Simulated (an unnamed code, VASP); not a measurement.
# C (Graphite) in two plane-wave programs

One calculation is typed for both programs; each brings its own data sets. How far apart do they land? The cell is taken from a series of runs on this material, whose earlier steps may have relaxed, scaled, displaced or heated it; both programs get it as it stands.

Method: plane waves, with VASP 6.6.1 beside it; PBEsol, in the unnamed code.

## 1. Starting point

Symmetry: P6_3/mmc, No. 194, hexagonal system. The conventional cell has a = 2.459 Å, b = 2.459 Å, c = 7.278 Å, α = 90.00°, β = 90.00°, γ = 120.00°. Nearest to C lie 3 C at 1.42 Å. Nearest to C lie 3 C at 1.42 Å.

Coordinates:

```cif
data_structure
_symmetry_space_group_name_H-M 'P6_3/mmc'
_symmetry_Int_Tables_number 194
_cell_length_a 2.4589
_cell_length_b 2.4589
_cell_length_c 7.2778
_cell_angle_alpha 90.000
_cell_angle_beta 90.000
_cell_angle_gamma 120.000
_cell_volume 38.11
loop_
_atom_site_label
_atom_site_type_symbol
_atom_site_symmetry_multiplicity
_atom_site_Wyckoff_symbol
_atom_site_fract_x
_atom_site_fract_y
_atom_site_fract_z
_atom_site_occupancy
C1 C 2 b 0.00000 0.00000 0.75000 1
C2 C 2 d 0.33333 0.66667 0.75000 1
```

## 2. VASP: zone-centre phonons, PBEsol

Second derivatives magnify differences that forces hide, and they need a tight electronic threshold.

Lines of VASP's logs that name or quote its potential files are left out.

INCAR

```
SYSTEM = C
PREC = Accurate
ENCUT = 600
EDIFF = 1E-08
NELM = 120
ISMEAR = 1
SIGMA = 0.2
LREAL = .FALSE.
ALGO = Normal
GGA = PS
NBANDS = 14
LORBIT = 11
LWAVE = .FALSE.
LCHARG = .FALSE.
ISIF = 2
IBRION = 8
LASPH = .TRUE.
GGA_COMPAT = .FALSE.
KPAR = 2
```

POSCAR

```
C
1.0
    2.4588630387      0.0000000000      0.0000000000
   -1.2294315193      2.1294378559      0.0000000000
    0.0000000000      0.0000000000      7.2778008114
C
4
Direct
    0.0000000000      0.0000000000      0.7500000000
    0.0000000000      0.0000000000      0.2500000000
    0.3333333333      0.6666666667      0.7500000000
    0.6666666667      0.3333333333      0.2500000000
```

KPOINTS

```
Automatic mesh
0
Gamma
24 24 8
0 0 0
```

Potentials, in the order of the species: C (PBE family, release 64).

Started as:

```
$ mpirun -np 2 vasp_std
```

Numbers of over 12 decimals in the logs are rounded to 6 here.

The program printed:

```text
[banner, memory and clock lines left out]
running    2 mpi-ranks, on    1 nodes
 distrk:  each k-point on    1 cores,    2 groups
 distr:  one band on    1 cores,    1 groups

 POSCAR found type information on POSCAR C
 POSCAR found :  1 types and       4 ions
|                                                                             |
|               ----> ADVICE to this user running VASP <----                  |
|                                                                             |
|     You enforced a specific xc type in the INCAR file but a different       |
|     [... a line on the potential file left out ...]
|     I HOPE YOU KNOW WHAT YOU ARE DOING!                                     |
|                                                                             |

 LDA part: xc-table for (Slater+PW92), standard interpolation
 POSCAR, INCAR and KPOINTS ok, starting setup
 FFT: planning ... GRIDC
 FFT: planning ... GRID_SOFT
 FFT: planning ... GRID
 WAVECAR not read
 entering main loop
       N       E                     dE             d eps       ncg     rms          rms(c)
DAV:   1     0.500944800929E+02    0.50094E+02   -0.87083E+03  8556   0.117E+03
DAV:   2    -0.369561549321E+02   -0.87051E+02   -0.78795E+02 11950   0.220E+02
DAV:   3    -0.409827586222E+02   -0.40266E+01   -0.39917E+01 11054   0.459E+01
DAV:   4    -0.410285644439E+02   -0.45806E-01   -0.45762E-01 10714   0.574E+00
DAV:   5    -0.410295264984E+02   -0.96205E-03   -0.96163E-03 11154   0.797E-01    0.905E+00
DAV:   6    -0.391800924733E+02    0.18494E+01   -0.14389E+00  9650   0.796E+00    0.524E+00
DAV:   7    -0.385832390182E+02    0.59685E+00   -0.17061E+00  9518   0.880E+00    0.135E+00
DAV:   8    -0.385899683333E+02   -0.67293E-02   -0.64834E-02  9452   0.170E+00    0.243E-01
DAV:   9    -0.385890487320E+02    0.91960E-03   -0.19642E-03 11186   0.321E-01    0.979E-02
DAV:  10    -0.385893081589E+02   -0.25943E-03   -0.69466E-04  9338   0.173E-01    0.604E-02
DAV:  11    -0.385893109952E+02   -0.28363E-05   -0.23352E-05 10496   0.362E-02    0.638E-03
DAV:  12    -0.385893126791E+02   -0.16840E-05   -0.15927E-06  9908   0.897E-03    0.427E-03
DAV:  13    -0.385893127447E+02   -0.65578E-07   -0.35022E-07 10130   0.469E-03    0.424E-04
DAV:  14    -0.385893126906E+02    0.54139E-07   -0.19190E-08 10410   0.100E-03    0.515E-04
DAV:  15    -0.385893127012E+02   -0.10606E-07   -0.12181E-09  6850   0.267E-04    0.102E-04
DAV:  16    -0.385893127038E+02   -0.26150E-08   -0.19424E-10  5614   0.124E-04
   1 F= -.38589313E+02 E0= -.38589203E+02  d E =-.330320E-03
 Linear response reoptimize wavefunctions to high precision
DAV:   1    -0.385893127034E+02    0.36721E-09   -0.23333E-11  6202   0.408E-05
DAV:   2    -0.385893127034E+02   -0.38654E-11   -0.49008E-12  5410   0.176E-05
 Linear response DOF=           4
 Linear response progress:
  Degree of freedom:   1/  4
       N       E                     dE             d eps       ncg     rms          rms(c)
RMM:   1    -0.131221416303E+00   -0.13122E+00   -0.65590E-04 93613   0.232E+00
RMM:   2    -0.117653663386E+00    0.13568E-01    0.10487E-03 67141   0.510E-01    0.235E-01
RMM:   3    -0.117931512113E+00   -0.27785E-03    0.17098E-03 65852   0.181E-01    0.127E-01
RMM:   4    -0.118927695799E+00   -0.99618E-03    0.14826E-03 62688   0.179E-01    0.139E-02
RMM:   5    -0.119094815211E+00   -0.16712E-03   -0.15954E-04 72210   0.247E-02    0.175E-03
RMM:   6    -0.119083078339E+00    0.11737E-04    0.62398E-06 73509   0.309E-03    0.690E-04
RMM:   7    -0.119075414695E+00    0.76636E-05    0.40292E-05 72768   0.918E-04    0.173E-04
RMM:   8    -0.119076987720E+00   -0.15730E-05    0.15769E-05 74683   0.344E-04    0.265E-05
RMM:   9    -0.119077552247E+00   -0.56453E-06    0.82271E-06 77027   0.134E-04    0.583E-06
RMM:  10    -0.119077502401E+00    0.49846E-07    0.48164E-06 78007   0.805E-05    0.373E-06
RMM:  11    -0.119077457167E+00    0.45234E-07    0.46723E-06 75213   0.713E-05    0.597E-07
RMM:  12    -0.119077455384E+00    0.17832E-08    0.46872E-06 64829   0.667E-05    0.141E-07
RMM:  13    -0.119077454567E+00    0.81770E-09    0.46902E-06 43575   0.656E-05    0.121E-07
RMM:  14    -0.119077453175E+00    0.13917E-08    0.46037E-06 39489   0.654E-05    0.664E-08
 first order change of Fermi-energy  -0.21311E-03
 force on displaced ion       1 direction 1 : -55.015  -0.121   0.000
 Linear response progress:
  Degree of freedom:   2/  4
       N       E                     dE             d eps       ncg     rms          rms(c)
RMM:   1    -0.139123545222E+00   -0.13912E+00    0.61784E-02 22792   0.204E+00
RMM:   2    -0.139598873766E+00   -0.47533E-03   -0.17322E-03 19548   0.285E-01    0.186E-01
RMM:   3    -0.139401435358E+00    0.19744E-03   -0.53718E-04 18272   0.147E-01    0.963E-02
RMM:   4    -0.139600985285E+00   -0.19955E-03   -0.24960E-04 19378   0.101E-01    0.217E-02
RMM:   5    -0.139473328754E+00    0.12766E-03   -0.13929E-05 20971   0.225E-02    0.254E-03
RMM:   6    -0.139467172861E+00    0.61559E-05   -0.66601E-07 22263   0.406E-03    0.865E-04
RMM:   7    -0.139456412469E+00    0.10760E-04   -0.63246E-08 20236   0.154E-03    0.226E-04
RMM:   8    -0.139456418581E+00   -0.61121E-08   -0.29806E-08 22552   0.539E-04    0.649E-05
 first order change of Fermi-energy   0.79417E-04
 force on displaced ion       1 direction 3 :   0.000  -0.000 -16.782
 Linear response progress:
  Degree of freedom:   3/  4
       N       E                     dE             d eps       ncg     rms          rms(c)
RMM:   1    -0.131480494253E+00   -0.13148E+00   -0.30647E-03 93636   0.232E+00
RMM:   2    -0.118754194107E+00    0.12726E-01   -0.96456E-03 67142   0.509E-01    0.235E-01
RMM:   3    -0.118493390384E+00    0.26080E-03   -0.36228E-03 65826   0.182E-01    0.127E-01
RMM:   4    -0.119437566008E+00   -0.94418E-03   -0.33032E-03 62437   0.179E-01    0.139E-02
RMM:   5    -0.119097875427E+00    0.33969E-03    0.12674E-04 72206   0.249E-02    0.176E-03
RMM:   6    -0.119114202416E+00   -0.16327E-04    0.13364E-05 73281   0.311E-03    0.689E-04
RMM:   7    -0.119109126711E+00    0.50757E-05    0.24499E-05 72618   0.920E-04    0.173E-04
RMM:   8    -0.119110785122E+00   -0.16584E-05   -0.75910E-07 74646   0.343E-04    0.262E-05
RMM:   9    -0.119109767906E+00    0.10172E-05    0.50472E-06 76808   0.133E-04    0.640E-06
RMM:  10    -0.119109957080E+00   -0.18917E-06   -0.98095E-07 77812   0.796E-05    0.375E-06
RMM:  11    -0.119109903513E+00    0.53567E-07   -0.65473E-07 75194   0.707E-05    0.584E-07
RMM:  12    -0.119109917764E+00   -0.14251E-07   -0.10151E-06 62265   0.653E-05    0.177E-07
RMM:  13    -0.119109923345E+00   -0.55808E-08   -0.11612E-06 43953   0.643E-05    0.114E-07
RMM:  14    -0.119109922698E+00    0.64765E-09   -0.12718E-06 40348   0.641E-05    0.371E-08
 first order change of Fermi-energy   0.20265E-03
 force on displaced ion       3 direction 1 : -54.983  -0.123   0.000
 Linear response progress:
  Degree of freedom:   4/  4
       N       E                     dE             d eps       ncg     rms          rms(c)
RMM:   1    -0.139343302829E+00   -0.13934E+00    0.61296E-02 22923   0.204E+00
RMM:   2    -0.139815587770E+00   -0.47228E-03   -0.16562E-03 19469   0.283E-01    0.185E-01
RMM:   3    -0.139621217051E+00    0.19437E-03   -0.53563E-04 18097   0.148E-01    0.958E-02
RMM:   4    -0.139824913419E+00   -0.20370E-03   -0.24790E-04 19200   0.101E-01    0.216E-02
RMM:   5    -0.139698563019E+00    0.12635E-03   -0.14520E-05 20967   0.225E-02    0.256E-03
RMM:   6    -0.139693343482E+00    0.52195E-05   -0.42214E-07 22308   0.421E-03    0.886E-04
RMM:   7    -0.139682138304E+00    0.11205E-04   -0.17301E-07 20217   0.163E-03    0.227E-04
RMM:   8    -0.139682075236E+00    0.63067E-07   -0.12215E-07 22611   0.573E-04    0.646E-05
RMM:   9    -0.139682398541E+00   -0.32330E-06   -0.13890E-07 22595   0.241E-04    0.150E-05
RMM:  10    -0.139682505944E+00   -0.10740E-06   -0.17336E-07 23405   0.131E-04    0.508E-06
RMM:  11    -0.139682517817E+00   -0.11873E-07   -0.12322E-07 23207   0.975E-05    0.680E-07
RMM:  12    -0.139682520856E+00   -0.30391E-08   -0.11539E-07 21395   0.895E-05    0.305E-07
RMM:  13    -0.139682520767E+00    0.88416E-10   -0.11664E-07 15287   0.878E-05    0.495E-08
 first order change of Fermi-energy   0.75558E-04
 force on displaced ion       3 direction 3 :   0.000  -0.000 -16.830
 Linear response finished
```

Hardware: 2 MPI ranks of Intel Xeon Platinum 8259CL at 2.50GHz (Skylake/Cascade Lake), shared host.

OUTCAR, selected parts (step 2):

```text
ion  position               nearest neighbor table
   1  0.000  0.000  0.750-   3 1.42   3 1.42   3 1.42
   2  0.000  0.000  0.250-   4 1.42   4 1.42   4 1.42
   3  0.333  0.667  0.750-   1 1.42   1 1.42   1 1.42
   4  0.667  0.333  0.250-   2 1.42   2 1.42   2 1.42

  LATTYP: Found a hexagonal cell.
 ALAT       =     2.4588630387
 C/A-ratio  =     2.9598235838

 Subroutine GETGRP returns: Found 24 space group operations
 (whereof 12 operations were pure point group operations)

The static configuration has the point symmetry D_3d.
 The point group associated with its full space group is D_6h.

 Found    305 irreducible k-points:

   k-points           NKPTS =    305   k-points in BZ     NKDIM =    305   number of bands    NBANDS=     14

   dimension x,y,z NGX =    20 NGY =   20 NGZ =   60
   dimension x,y,z NGXF=    40 NGYF=   40 NGZF=  120

   ENCUT  =  600.0 eV  44.10 Ry    6.64 a.u.   4.91  4.91 14.54*2*pi/ulx,y,z

   NELECT =      16.0000    total number of electrons

 k-points in reciprocal lattice and weights: Automatic mesh
   0.00000000  0.00000000  0.00000000       0.000
   0.04166667  0.00000000  0.00000000       0.001
   0.08333333 -0.00000000  0.00000000       0.001
   0.12500000 -0.00000000  0.00000000       0.001
   0.16666667 -0.00000000  0.00000000       0.001
   0.20833333 -0.00000000  0.00000000       0.001
   0.25000000 -0.00000000  0.00000000       0.001
   0.29166667 -0.00000000  0.00000000       0.001
   0.33333333 -0.00000000  0.00000000       0.001
[...]
0.33333333  0.29166667  0.50000000       0.003
   0.33333333  0.33333333  0.50000000       0.000

 average (electrostatic) potential at core
       1 -51.5153       2 -51.5153       3 -51.5019       4 -51.5019

  Total        0.1204729      0.1204729     -0.0680283      0.0000000      0.0000000      0.0000000
  in kB        5.0652447      5.0652447     -2.8602268      0.0000000      0.0000000      0.0000000
  external PRESSURE =       2.4234209 kB  Pullay stress =       0.0000000 kB

  energy-cutoff  :      600.00
  volume of cell :       38.11
      direct lattice vectors                 reciprocal lattice vectors
     2.458863039  0.000000000  0.000000000     0.406692030  0.234803753  0.000000000
    -1.229431519  2.129437856  0.000000000     0.000000000  0.469607506  0.000000000
     0.000000000  0.000000000  7.277800811     0.000000000  0.000000000  0.137404145

 POSITION                                       TOTAL-FORCE (eV/Angst)
 -----------------------------------------------------------------------------------
      0.00000      0.00000      5.45835         0.000000     -0.000000      0.000000
      0.00000      0.00000      1.81945        -0.000000     -0.000000      0.000000
     -0.00000      1.41963      5.45835        -0.000000     -0.000000      0.000000
      1.22943      0.70981      1.81945         0.000000      0.000000     -0.000000
 -----------------------------------------------------------------------------------
    total drift:                                0.000000     -0.000000     -0.000000

 Eigenvectors and eigenvalues of the dynamical matrix
 ----------------------------------------------------

   1 f  =   47.322461 THz   297.335793 2PiTHz 1578.507395 cm-1   195.709886 meV
             X         Y         Z           dx          dy          dz
      0.000000  0.000000  5.458351    -0.451758   -0.214444   -0.000000
      0.000000  0.000000  1.819450    -0.451758   -0.214444    0.000000
     -0.000000  1.419625  5.458351     0.451629    0.214382    0.000000
      1.229432  0.709813  1.819450     0.451629    0.214382   -0.000000

   2 f  =   47.322461 THz   297.335793 2PiTHz 1578.507395 cm-1   195.709886 meV
             X         Y         Z           dx          dy          dz
      0.000000  0.000000  5.458351    -0.214444    0.451758   -0.000000
      0.000000  0.000000  1.819450    -0.214444    0.451758    0.000000
     -0.000000  1.419625  5.458351     0.214382   -0.451629   -0.000000
      1.229432  0.709813  1.819450     0.214382   -0.451629   -0.000000

   3 f  =   47.291768 THz   297.142940 2PiTHz 1577.483568 cm-1   195.582947 meV
             X         Y         Z           dx          dy          dz
      0.000000  0.000000  5.458351    -0.451757   -0.214443    0.000000
      0.000000  0.000000  1.819450     0.451757    0.214443   -0.000000
     -0.000000  1.419625  5.458351     0.451630    0.214383   -0.000000
      1.229432  0.709813  1.819450    -0.451630   -0.214383    0.000000

   4 f  =   47.291768 THz   297.142939 2PiTHz 1577.483568 cm-1   195.582947 meV
             X         Y         Z           dx          dy          dz
      0.000000  0.000000  5.458351    -0.214443    0.451757    0.000000
      0.000000  0.000000  1.819450     0.214443   -0.451757    0.000000
     -0.000000  1.419625  5.458351     0.214383   -0.451630    0.000000
      1.229432  0.709813  1.819450    -0.214383    0.451630    0.000000

   5 f  =   26.152667 THz   164.322053 2PiTHz  872.359071 cm-1   108.158691 meV
             X         Y         Z           dx          dy          dz
      0.000000  0.000000  5.458351    -0.000000   -0.000000   -0.500014
      0.000000  0.000000  1.819450     0.000000    0.000000   -0.500014
     -0.000000  1.419625  5.458351     0.000000    0.000000    0.499986
      1.229432  0.709813  1.819450     0.000000    0.000000    0.499986

   6 f  =   26.099673 THz   163.989081 2PiTHz  870.591378 cm-1   107.939525 meV
             X         Y         Z           dx          dy          dz
      0.000000  0.000000  5.458351    -0.000000    0.000000   -0.499273
      0.000000  0.000000  1.819450     0.000000   -0.000000    0.499273
     -0.000000  1.419625  5.458351    -0.000000    0.000000    0.500726
      1.229432  0.709813  1.819450     0.000000   -0.000000   -0.500726

   7 f  =    1.645615 THz    10.339703 2PiTHz   54.891803 cm-1     6.805713 meV
             X         Y         Z           dx          dy          dz
      0.000000  0.000000  5.458351    -0.000000    0.000000   -0.500726
      0.000000  0.000000  1.819450     0.000000   -0.000000    0.500726
     -0.000000  1.419625  5.458351    -0.000000    0.000000   -0.499273
      1.229432  0.709813  1.819450     0.000000   -0.000000    0.499273

   8 f  =    0.747498 THz     4.696668 2PiTHz   24.933848 cm-1     3.091402 meV
             X         Y         Z           dx          dy          dz
      0.000000  0.000000  5.458351     0.451853    0.213912    0.000000
      0.000000  0.000000  1.819450    -0.451853   -0.213912    0.000000
     -0.000000  1.419625  5.458351     0.451981    0.213972    0.000000
      1.229432  0.709813  1.819450    -0.451981   -0.213972    0.000000

   9 f  =    0.747498 THz     4.696668 2PiTHz   24.933848 cm-1     3.091402 meV
             X         Y         Z           dx          dy          dz
      0.000000  0.000000  5.458351    -0.213912    0.451853   -0.000000
      0.000000  0.000000  1.819450     0.213912   -0.451853   -0.000000
     -0.000000  1.419625  5.458351    -0.213972    0.451981   -0.000000
      1.229432  0.709813  1.819450     0.213972   -0.451981   -0.000000

  10 f/i=    0.000718 THz     0.004509 2PiTHz    0.023937 cm-1     0.002968 meV
             X         Y         Z           dx          dy          dz
      0.000000  0.000000  5.458351    -0.000000   -0.000000    0.499986
      0.000000  0.000000  1.819450    -0.000000   -0.000000    0.499986
     -0.000000  1.419625  5.458351    -0.000000   -0.000000    0.500014
      1.229432  0.709813  1.819450    -0.000000   -0.000000    0.500014

  11 f/i=    0.006779 THz     0.042591 2PiTHz    0.226110 cm-1     0.028034 meV
             X         Y         Z           dx          dy          dz
      0.000000  0.000000  5.458351     0.495179    0.068748    0.000000
      0.000000  0.000000  1.819450     0.495179    0.068748    0.000000
     -0.000000  1.419625  5.458351     0.495321    0.068768    0.000000
      1.229432  0.709813  1.819450     0.495321    0.068768    0.000000

  12 f/i=    0.006779 THz     0.042591 2PiTHz    0.226110 cm-1     0.028034 meV
             X         Y         Z           dx          dy          dz
      0.000000  0.000000  5.458351    -0.068748    0.495179   -0.000000
      0.000000  0.000000  1.819450    -0.068748    0.495179   -0.000000
     -0.000000  1.419625  5.458351    -0.068768    0.495321   -0.000000
      1.229432  0.709813  1.819450    -0.068768    0.495321   -0.000000

 ELASTIC MODULI CONTR FROM IONIC RELAXATION (kBar)
 Direction    XX          YY          ZZ          XY          YZ          ZX
 --------------------------------------------------------------------------------
 XX        -230.9993    230.9993     -0.0000     -0.0000      0.0000     -0.0000
 YY         230.9993   -230.9993      0.0000     -0.0000      0.0000      0.0000
 ZZ          -0.0000      0.0000     -0.0000      0.0000      0.0000      0.0000
 XY          -0.0000     -0.0000      0.0000   -230.9993      0.0000      0.0000
 YZ           0.0000      0.0000      0.0000      0.0000      0.0000      0.0000
 ZX          -0.0000      0.0000      0.0000      0.0000      0.0000     -0.0000
 --------------------------------------------------------------------------------
```

(Continued in part 2 of 2.)

[Lines on the potential files, build, host, timing and source positions are cut from VASP's logs without a mark.]

[Logs are printed without paths, hosts, clocks, repeated set-up lines and the standing remarks that a program may print on its own settings, such as how far it seeks lower states.]

[Hosts, paths, dates, database ids (printed as entryN), source tags and the programs' standing remarks are cut or masked in the printed files.]

[VASP runs that did not converge can be left out without a line of their own.]
